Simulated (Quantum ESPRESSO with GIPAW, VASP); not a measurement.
# Do plane-wave codes agree on the shieldings of BN (Qingsongite)?

The same structure and functional (PBE) go through two programs with their own PAW files. All values are calculated, scalar-relativistic and without spin-orbit coupling, include the cores, and leave out the macroscopic shape term.

Space group F-43m (No. 216); atoms are numbered in the order of the file.

```
N B
1.0
     0.00000    1.80750    1.80750
     1.80750    0.00000    1.80750
     1.80750    1.80750    0.00000
N B
1 1
Direct
  0.75000 0.75000 0.75000
  0.00000 0.00000 0.00000
```

- VASP 6.6.1: LCHIMAG, datasets N and B (PBE 64), 560 eV, mesh 10×10×10
- gipaw.x (a patched development version of Quantum ESPRESSO): pslibrary recipes N n and B n, 55 Ry, mesh 14×14×14

**Question.** How far do the isotropic shieldings agree, site by site?

| site | like atoms | σ VASP (ppm) | σ gipaw.x (ppm) |
| --- | --- | --- | --- |
| N1 | 1 | 192.3 | 193.0 |
| B2 | 1 | 82.4 | 82.8 |

VASP and gipaw.x, which both use linear response, differ by -0.8 ppm on N1 and by -0.4 ppm on B2, the extremes here. VASP's shape term for a sphere would add 12.4 ppm to every site.

Wall times in the study that this comes from, which may hold more runs than are used here (PBE, BN, 2 atoms), on shared hosts:

| program | run | k-mesh | cutoff | hardware | wall time |
| --- | --- | --- | --- | --- | --- |
| Quantum ESPRESSO's pw.x | SCF | 14×14×14 | 55 Ry | 2 MPI ranks of Arm Neoverse V1 | 6.8 s |
| Quantum ESPRESSO's gipaw.x | NMR shieldings | 14×14×14 | 55 Ry | 2 MPI ranks of Arm Neoverse V1 | 52 s |
| VASP | NMR shieldings and field gradients | 10×10×10 | 560 eV | 2 MPI ranks of AMD EPYC 7R43 (Zen 3) | not given |

Each time is that of one step. Some steps read the files of earlier runs, which need not all be listed here.

[Logs are printed without paths, hosts, clocks, repeated set-up lines and the standing remarks that a program may print on its own settings, such as how far it seeks lower states.]

[Hosts, paths, dates, database ids (printed as entryN), source tags and the programs' standing remarks are cut or masked in the printed files.]

[This study's Quantum ESPRESSO runs used a patched development version (8.0dev).]
